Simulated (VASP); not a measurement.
# AlAs: input slips in a band-gap run and what they do, part 2 of 2

Some runs for the gap of AlAs get a fault in the input on purpose. Which of them show, and how? The starting structure is a measured crystal structure from the Crystallography Open Database. Cell and atoms stay as given unless a step says otherwise.

VASP 6.6.1.

Results so far: reference 1.333 eV; a cutoff far too low 1.242 eV; a k mesh far too coarse and no band path 1.802 eV.

**6. Bands with too few electronic steps**

Level of this step: LDA; plane waves and PAW (As, Al) (VASP).

A slip made on purpose: too few electronic steps. Against step 2 the input has NELM = 4.

Input file INCAR:

```
SYSTEM = AlAs
PREC = Accurate
ENCUT = 350
EDIFF = 1E-06
NELM = 4
ISMEAR = 0
SIGMA = 0.03
LREAL = .FALSE.
ALGO = Normal
GGA = CA
NBANDS = 16
LORBIT = 11
LWAVE = .FALSE.
LCHARG = .FALSE.
KPAR = 4
```

Input file POSCAR:

```
AlAs
1.0
    0.0000000000      2.8304000000      2.8304000000
    2.8304000000      0.0000000000      2.8304000000
    2.8304000000      2.8304000000      0.0000000000
As Al
1 1
Direct
    0.7500000000      0.7500000000      0.7500000000
    0.0000000000      0.0000000000      0.0000000000
```

Input file KPOINTS:

```
Automatic mesh
0
Gamma
6 6 6
0 0 0
```

Input file KPOINTS_OPT:

```
Line mode
10
Line-mode
Reciprocal
  0.00000000   0.00000000   0.00000000 GAMMA
  0.50000000   0.00000000   0.50000000 X

  0.50000000   0.00000000   0.50000000 X
  0.50000000   0.25000000   0.75000000 W

  0.50000000   0.25000000   0.75000000 W
  0.37500000   0.37500000   0.75000000 K

  0.37500000   0.37500000   0.75000000 K
  0.00000000   0.00000000   0.00000000 GAMMA

  0.00000000   0.00000000   0.00000000 GAMMA
  0.50000000   0.50000000   0.50000000 L

  0.50000000   0.50000000   0.50000000 L
  0.62500000   0.25000000   0.62500000 U

  0.62500000   0.25000000   0.62500000 U
  0.50000000   0.25000000   0.75000000 W

  0.50000000   0.25000000   0.75000000 W
  0.50000000   0.50000000   0.50000000 L

  0.50000000   0.50000000   0.50000000 L
  0.37500000   0.37500000   0.75000000 K

  0.62500000   0.25000000   0.62500000 U
  0.50000000   0.00000000   0.50000000 X
```

The projector-augmented-wave data sets are As and Al (LDA family, release 64).

Command:

```console
$ mpirun -np 4 vasp_std
```

Output:

```text
[... set-up lines as in an earlier step ...]
 entering main loop
       N       E                     dE             d eps       ncg     rms          rms(c)
[... 4 cycles as in an earlier step ...]
 -----------------------------------------------------------------------------
|                                                                             |
|           W    W    AA    RRRRR   N    N  II  N    N   GGGG   !!!           |
|           W    W   A  A   R    R  NN   N  II  NN   N  G    G  !!!           |
|           W    W  A    A  R    R  N N  N  II  N N  N  G       !!!           |
|           W WW W  AAAAAA  RRRRR   N  N N  II  N  N N  G  GGG   !            |
|           WW  WW  A    A  R   R   N   NN  II  N   NN  G    G                |
|           W    W  A    A  R    R  N    N  II  N    N   GGGG   !!!           |
|                                                                             |
|     The electronic self-consistency was not achieved in the given           |
|     number of steps (NELM). The forces and other quantities evaluated       |
|     might not be reliable so examine the results carefully. If you find     |
|     spurious results, we suggest increasing NELM, if you were close to      |
|     convergence or switching to a different ALGO or adjusting the           |
|     density mixing parameters otherwise.                                    |
|                                                                             |
 -----------------------------------------------------------------------------

   1 F= -.10819928E+02 E0= -.10819928E+02  d E =-.859684E-17
 Start KPOINTS_OPT (optional k-point list driver)
k-point batch [1-16\100]
       N       E                     dE             ncg
DAV:   1     0.188278612450E+03   -0.23722E+04      520
DAV:   2    -0.106915229694E+03   -0.29519E+03      680
DAV:   3    -0.117736195919E+03   -0.10821E+02      648
DAV:   4    -0.117795443373E+03   -0.59247E-01      704
[...]
k-point batch [97-100\100]
       N       E                     dE             ncg
DAV:   1     0.288731468000E+04   -0.94552E+03      128
DAV:   2     0.281332599259E+04   -0.73989E+02      184
DAV:   3     0.281093583329E+04   -0.23902E+01      152
DAV:   4     0.281092199563E+04   -0.13838E-01      184
```

Elapsed: 4.6 s, on 4 MPI ranks of AMD EPYC 7R43, shared host; peak memory 0.41 GiB.

OUTCAR, selected parts (step 6):

```text
  Total        3.6102375      3.6102375      3.6102375      0.0000000      0.0000000     -0.0000000
  in kB      127.5477816    127.5477816    127.5477816      0.0000000      0.0000000     -0.0000000
  external PRESSURE =     127.5477816 kB  Pullay stress =       0.0000000 kB

 POSITION                                       TOTAL-FORCE (eV/Angst)
 -----------------------------------------------------------------------------------
      4.24560      4.24560      4.24560        -0.000000     -0.000000     -0.000000
      0.00000      0.00000      0.00000         0.000000      0.000000      0.000000
 -----------------------------------------------------------------------------------
    total drift:                               -0.000000     -0.000000     -0.000000

  FREE ENERGIE OF THE ION-ELECTRON SYSTEM (eV)
  ---------------------------------------------------
  free  energy   TOTEN  =       -10.8199284849 eV

  energy  without entropy=      -10.8199284849  energy(sigma->0) =      -10.81992848

[... 2 parts as in an earlier step ...]

[... 1 further part left out ...]
[key lines of the parts left out:]
E-fermi :   3.2619
```

The electronic loop didn't reach EDIFF within its 4 cycles (NELM).

**7. The runs compared**

```
                                        run            ended  gap (eV)  change (eV)  core minutes
                                  reference        converged     1.333            -         0.467
                       a cutoff far too low        converged     1.242       -0.091          0.16
   a k mesh far too coarse and no band path        converged     1.802        0.469        0.0933
a hybrid's name typed into the meta-GGA tag  stopped by VASP         -            -         0.253
                   too few electronic steps    not converged         -            -         0.307
```

Core minutes are wall time times ranks of the run shown, on a shared host.

**8. Summary of results**

- reference gap: 1.333 eV
- gap with a cutoff far too low: 1.242 eV
- gap with a k mesh far too coarse and no band path: 1.802 eV
- run with a hybrid's name typed into the meta-GGA tag: stopped by VASP
- run with too few electronic steps: not converged

What this shows: VASP stopped by itself in the run with a hybrid's name typed into the meta-GGA tag. The run with too few electronic steps didn't converge. Finished, but with signs in the output that stand out against the reference: a cutoff far too low, with the gap changed by -0.09 eV (signs: a stress of up to 4.0 GPa); a k mesh far too coarse and no band path, with the gap changed by +0.47 eV (signs: a stress that differs by up to 1.1 GPa). Further runs on this material are not shown.

[Lines on the potential files, build, host, timing and source positions are cut from VASP's logs without a mark.]

[Logs are printed without paths, hosts, clocks, repeated set-up lines and the standing remarks that a program may print on its own settings, such as how far it seeks lower states.]

[Hosts, paths, dates, database ids (printed as entryN), source tags and the programs' standing remarks are cut or masked in the printed files.]
